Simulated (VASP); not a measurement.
# SrO (Fm-3m) in VASP: single point with r2SCAN

Aim: the single point of SrO with r2SCAN.

Program: VASP 6.6.1. These are calculated values, not measurements. Logs are shortened: lines on timing, memory, paths and dates and some standing lists are left out, and cuts for length are marked.

**1. The structure**

Symmetry: Fm-3m, No. 225, cubic system. The conventional cell has a = 5.315 Å, b = 5.315 Å, c = 5.315 Å, α = 90.00°, β = 90.00°, γ = 90.00°. Sr (site symmetry m-3m) is surrounded by 6 O at 2.66 Å. Around O (site symmetry m-3m) lie 6 Sr at 2.66 Å.

The cell is a database's computed one.

**2. Single point, r2SCAN**

The input, POSCAR:

```
SrO
1.0
    0.0000000000      2.6575400533      2.6575400533
    2.6575400533      0.0000000000      2.6575400533
    2.6575400533      2.6575400533      0.0000000000
Sr O
1 1
Direct
    0.5000000000      0.5000000000      0.5000000000
    0.0000000000      0.0000000000      0.0000000000
```

The input, INCAR.step1:

```
  ALGO = Normal
  EDIFF = 1E-4
  ENCUT = 520
  GGA = PE
  ISMEAR = -1
  ISYM = 0
  LASPH = T
  LCHARG = F
  LREAL = F
  LWAVE = T
  NBANDS = 15
  NELM = 100
  PREC = Accurate
  SIGMA = 0.01
```

The input, INCAR.step2:

```
  ALGO = Normal
  EDIFF = 1E-6
  ENCUT = 520
  ISIF = 2
  ISMEAR = -1
  ISTART = 1
  ISYM = 0
  LASPH = T
  LCHARG = T
  LELF = T
  LMIXTAU = T
  LREAL = F
  LVHAR = T
  LWAVE = F
  METAGGA = R2SCAN
  NBANDS = 15
  NELM = 100
  PREC = Accurate
  SIGMA = 0.01
```

The input, KPOINTS:

```
Automatic mesh
0
Gamma
  6 6 6
  0.5 0.5 0.5
```

Potentials or basis: VASP PAW PBE potentials, release 64 (Sr_sv, O).

Started as:

```console
cat potpaw_PBE.64/Sr_sv/POTCAR potpaw_PBE.64/O/POTCAR > POTCAR
cp INCAR.step1 INCAR
mpirun -np 1 vasp_std > vasp.out
cp INCAR.step2 INCAR
mpirun -np 1 vasp_std > vasp.out
```

OUTCAR:

```text
EDIFF = 1E-6
   ENCUT = 520
   ISIF = 2
   ISMEAR = -1
   ISTART = 1
   ISYM = 0
   LASPH = T
   LREAL = F
   METAGGA = R2SCAN
   NELM = 100
   PREC = Accurate

 ion  position               nearest neighbor table
   1  0.500  0.500  0.500-   2 2.66   2 2.66   2 2.66   2 2.66   2 2.66   2 2.66
   2  0.000  0.000  0.000-   1 2.66   1 2.66   1 2.66   1 2.66   1 2.66   1 2.66

IMPORTANT INFORMATION: All symmetrisations will be switched off!
NOSYMM: (Re-)initialisation of all symmetry stuff for point group C_1.

----------------------------------------------------------------------------------------

                                     Primitive cell

  volume of cell :      37.5379

  direct lattice vectors                    reciprocal lattice vectors
     0.000000000  2.657540053  2.657540053    -0.188143919  0.188143919  0.188143919
     2.657540053  0.000000000  2.657540053     0.188143919 -0.188143919  0.188143919
     2.657540053  2.657540053  0.000000000     0.188143919  0.188143919 -0.188143919

  length of vectors
     3.758329186  3.758329186  3.758329186     0.325874826  0.325874826  0.325874826

  position of ions in fractional coordinates (direct lattice)
     0.500000000  0.500000000  0.500000000
     0.000000000  0.000000000  0.000000000

  ion indices of the primitive-cell ions
   primitive index   ion index
                 1           1
                 2           2

----------------------------------------------------------------------------------------

 KPOINTS: Automatic mesh

Automatic generation of k-mesh.
 Grid dimensions read from file:
 generate k-points for:    6    6    6

 Generating k-lattice:

  Cartesian coordinates                     Fractional coordinates (reciprocal lattice)
    -0.031357320  0.031357320  0.031357320     0.166666667  0.000000000  0.000000000
     0.031357320 -0.031357320  0.031357320     0.000000000  0.166666667  0.000000000
     0.031357320  0.031357320 -0.031357320     0.000000000  0.000000000  0.166666667

  Length of vectors
     0.054312471  0.054312471  0.054312471

  Shift w.r.t. Gamma in fractional coordinates (k-lattice)
     0.500000000  0.500000000  0.500000000

 Subroutine IBZKPT returns following result:
 ===========================================

 Found    432 irreducible k-points:

 Following reciprocal coordinates:
            Coordinates               Weight
  0.083333  0.083333  0.083333      2.000000
  0.083333  0.000000  0.000000      2.000000
  0.000000  0.000000 -0.083333      2.000000
  0.000000  0.083333  0.000000      2.000000
  0.250000  0.083333  0.083333      2.000000
  0.083333  0.250000  0.083333      2.000000
[... 16 lines left out ...]
  0.000000  0.333333 -0.083333      2.000000
  0.333333  0.000000 -0.083333      2.000000
 [... further k-points ...]
   k-points           NKPTS =    432   k-points in BZ     NKDIM =    432   number of bands    NBANDS=     15
   number of dos      NEDOS =    301   number of ions     NIONS =      2
   total plane-waves  NPLWV =  21952
   dimension x,y,z NGX =    28 NGY =   28 NGZ =   28
   dimension x,y,z NGXF=    56 NGYF=   56 NGZF=   56
   ions per type =               1   1
   NGX,Y,Z   is equivalent  to a cutoff of  12.39, 12.39, 12.39 a.u.
   NGXF,Y,Z  is equivalent  to a cutoff of  24.77, 24.77, 24.77 a.u.
 SYSTEM =  unknown system
   PREC   = accura    normal or accurate (medium, high low for compatibility)
   ISTART =      1    job   : 0-new  1-cont  2-samecut
   ICHARG =      0    charge: 1-file 2-atom 10-const
   ISPIN  =      1    spin polarized calculation?
   LNONCOLLINEAR =      F non collinear calculations
   LSORBIT =      F    spin-orbit coupling
   LASPH  =      T    aspherical Exc in radial PAW
   ENCUT  =  520.0 eV  38.22 Ry    6.18 a.u.   6.99  6.99  6.99*2*pi/ulx,y,z
   NELM   =    100;   NELMIN=  2; NELMDL=  0     # of ELM steps
   EDIFF  = 0.1E-05   stopping-criterion for ELM
   LREAL  =      F    real-space projection
   EDIFFG = 0.1E-04   stopping-criterion for IOM
   NSW    =      0    number of steps for IOM
   IBRION =     -1    ionic relax: 0-MD 1-quasi-New 2-CG
   NFREE  =      0    steps in history (QN), initial steepest desc. (CG)
   ISIF   =      2    stress and relaxation
   ISYM   =      0    0-nonsym 1-usesym 2-fastsym
   POTIM  = 0.5000    time-step for ionic-motion
   TEBEG  =    0.0;   TEEND  =   0.0 temperature during run
   PSTRESS=    0.0 pullay stress
   NELECT =      16.0000    total number of electrons
   NUPDOWN=      -1.0000    fix difference up-down
   EMIN   =  10.00;   EMAX   =-10.00  energy-range for DOS
   EFERMI =   0.00;   METHOD = LEGACY
   ISMEAR =    -1;   SIGMA  =   0.01  broadening in eV -4-tet -1-fermi 0-gaus
   EFERMI_NEDOS =   21; number of points for ismear=-14 and -15
   IALGO  =     38    algorithm
   IMIX   =      4    mixing-type and parameters
     AMIX     =   0.40;   BMIX     =  1.00
     AMIX_MAG =   1.60;   BMIX_MAG =  1.00
  volume/ion in A,a.u.               =      18.77       126.66
  Fermi-wavevector in a.u.,A,eV,Ry     =   1.232041  2.328219 20.652609  1.517924
  Thomas-Fermi vector in A             =   2.366826
   LORBIT       =      0    0 simple, 1 ext, 2 COOP (PROOUT), +10 PAW based schemes
   METAGGA = R2SCAN    functional components
   LHFCALC =     F    Hartree Fock is set to
   AEXX    =    0.0000 exact exchange contribution
   IVDW    =     0    specifies the selected vdW correction
   LEPSILON=     F    determine dielectric tensor
   LRPA    =     F    only Hartree local field effects (RPA)
 non-spin polarized calculation
  energy-cutoff  :      520.00
  volume of cell :       37.54
 maximum number of plane-waves:      1018
   NGX = 13   NGY = 13   NGZ = 13

 number of electron      16.0000007 magnetization

 Free energy of the ion-electron system (eV)
  ---------------------------------------------------
  ext. energy  EPLUGINS =         0.00000000
  ---------------------------------------------------
  free energy    TOTEN  =       -26.99298133 eV

  energy without entropy =      -26.99298133  energy(sigma->0) =      -26.99298133

 E-fermi :   1.1753     XC(G=0): -10.0847

 val. band max:        0.8349227468   @ k =   0.0000   0.0000  -0.0833
 cond. band min:       4.8830189204   @ k =   0.0833  -0.4167  -0.4167
 fundamental gap:      4.0480961736
 Fermi energy:         1.1752945639

 k-point     1 :       0.0833    0.0833    0.0833
  band No.  band energies     occupation
      1     -32.9405      2.00000
      2     -15.1454      2.00000
      3     -14.0591      2.00000
      4     -14.0591      2.00000
      5     -13.9221      2.00000
      6       0.7153      2.00000
      7       0.8349      2.00000
      8       0.8349      2.00000
      9       5.1711      0.00000
     10       7.3631      0.00000
     11       7.5722      0.00000
     12       7.5722      0.00000
     13       9.7102      0.00000
     14       9.7102      0.00000
     15      14.1153      0.00000

 k-point     2 :       0.0833    0.0000    0.0000
  band No.  band energies     occupation
      1     -32.9405      2.00000
      2     -15.1454      2.00000
      3     -14.0591      2.00000
      4     -14.0591      2.00000
      5     -13.9221      2.00000
      6       0.7153      2.00000
      7       0.8349      2.00000
      8       0.8349      2.00000
      9       5.1711      0.00000
     10       7.3631      0.00000
     11       7.5722      0.00000
     12       7.5722      0.00000
     13       9.7102      0.00000
     14       9.7102      0.00000
     15      14.1153      0.00000

 k-point     3 :       0.0000    0.0000   -0.0833
  band No.  band energies     occupation
      1     -32.9405      2.00000
      2     -15.1454      2.00000
      3     -14.0591      2.00000
      4     -14.0591      2.00000
      5     -13.9221      2.00000
      6       0.7153      2.00000
      7       0.8349      2.00000
      8       0.8349      2.00000
      9       5.1711      0.00000
     10       7.3631      0.00000
     11       7.5722      0.00000
     12       7.5722      0.00000
     13       9.7102      0.00000
     14       9.7102      0.00000
     15      14.1153      0.00000

 k-point     4 :       0.0000    0.0833    0.0000
  band No.  band energies     occupation
      1     -32.9405      2.00000
      2     -15.1454      2.00000
      3     -14.0591      2.00000
      4     -14.0591      2.00000
      5     -13.9221      2.00000
      6       0.7153      2.00000
      7       0.8349      2.00000
      8       0.8349      2.00000
      9       5.1711      0.00000
     10       7.3631      0.00000
     11       7.5722      0.00000
     12       7.5722      0.00000
     13       9.7102      0.00000
     14       9.7102      0.00000
     15      14.1153      0.00000
[... 307 lines left out ...]
 k-point    22 :       0.0833   -0.3333    0.0000
  band No.  band energies     occupation
      1     -32.8709      2.00000
      2     -16.0341      2.00000
      3     -14.1614      2.00000
      4     -14.0972      2.00000
      5     -13.2080      2.00000
      6      -0.7271      2.00000
      7       0.0531      2.00000
      8       0.2272      2.00000
      9       7.3082      0.00000
     10       8.1693      0.00000
     11       9.1731      0.00000
     12       9.6395      0.00000
     13      11.8094      0.00000
     14      11.9003      0.00000
     15      15.9533      0.00000

 k-point    23 :       0.0000    0.3333   -0.0833
  band No.  band energies     occupation
      1     -32.8709      2.00000
      2     -16.0341      2.00000
      3     -14.1614      2.00000
      4     -14.0972      2.00000
      5     -13.2080      2.00000
      6      -0.7271      2.00000
      7       0.0531      2.00000
      8       0.2272      2.00000
      9       7.3082      0.00000
     10       8.1693      0.00000
     11       9.1731      0.00000
     12       9.6395      0.00000
     13      11.8094      0.00000
     14      11.9003      0.00000
     15      15.9533      0.00000

 k-point    24 :       0.3333    0.0000   -0.0833
  band No.  band energies     occupation
      1     -32.8709      2.00000
      2     -16.0341      2.00000
      3     -14.1614      2.00000
      4     -14.0972      2.00000
      5     -13.2080      2.00000
      6      -0.7271      2.00000
      7       0.0531      2.00000
      8       0.2272      2.00000
      9       7.3082      0.00000
     10       8.1693      0.00000
     11       9.1731      0.00000
     12       9.6395      0.00000
     13      11.8094      0.00000
     14      11.9003      0.00000
     15      15.9533      0.00000

 [... further k-points ...]
[... 5 lines left out ...]
  --------------------------------------------------------------------------------------
  -------------------------------------------------------------------------------------
  Total       -1.5181045     -1.5181045     -1.5181045      0.0000343      0.0000343      0.0000343
  in kB      -64.7951956    -64.7951954    -64.7951955      0.0014623      0.0014622      0.0014623
  external PRESSURE =     -64.7951955 kB  Pullay stress =       0.0000000 kB

 VOLUME and BASIS-vectors are now :
 -----------------------------------------------------------------------------
  energy-cutoff  :      520.00
  volume of cell :       37.54
      direct lattice vectors                 reciprocal lattice vectors
     0.000000000  2.657540053  2.657540053    -0.188143919  0.188143919  0.188143919
     2.657540053  0.000000000  2.657540053     0.188143919 -0.188143919  0.188143919
     2.657540053  2.657540053  0.000000000     0.188143919  0.188143919 -0.188143919

 POSITION                                       TOTAL-FORCE (eV/Angst)
 -----------------------------------------------------------------------------------
      2.65754      2.65754      2.65754         0.000000     -0.000000      0.000000
      0.00000      0.00000      0.00000        -0.000000      0.000000     -0.000000
 -----------------------------------------------------------------------------------
    total drift:                                0.000000     -0.000000      0.000000

  FREE ENERGIE OF THE ION-ELECTRON SYSTEM (eV)
  ---------------------------------------------------
  free  energy   TOTEN  =       -26.9929813253 eV

  energy  without entropy=      -26.9929813253  energy(sigma->0) =      -26.99298133
```

It took 9.2 min on 1 thread of AMD EPYC 9R45 (Zen 5), shared host; peak memory 0.33 GiB.

What came out:

- Free energy: -26.9930 eV
- Pressure: -6.5 GPa
- Band gap on the k mesh: 4.05 eV, indirect (least direct gap 4.17 eV)

Levels at points of the mesh, in eV from the valence-band top:
| k point | band 5 | band 6 | band 7 | band 8 | band 9 | band 10 | band 11 | band 12 |
| --- | --- | --- | --- | --- | --- | --- | --- | --- |
| (0.08, 0.08, 0.08) | -14.76 | -0.12 | 0.00 | 0.00 | 4.34 | 6.53 | 6.74 | 6.74 |

Caveat: the PAW data sets were made with another functional, which shifts forces and pressure a little. A k mesh can miss the band edges.
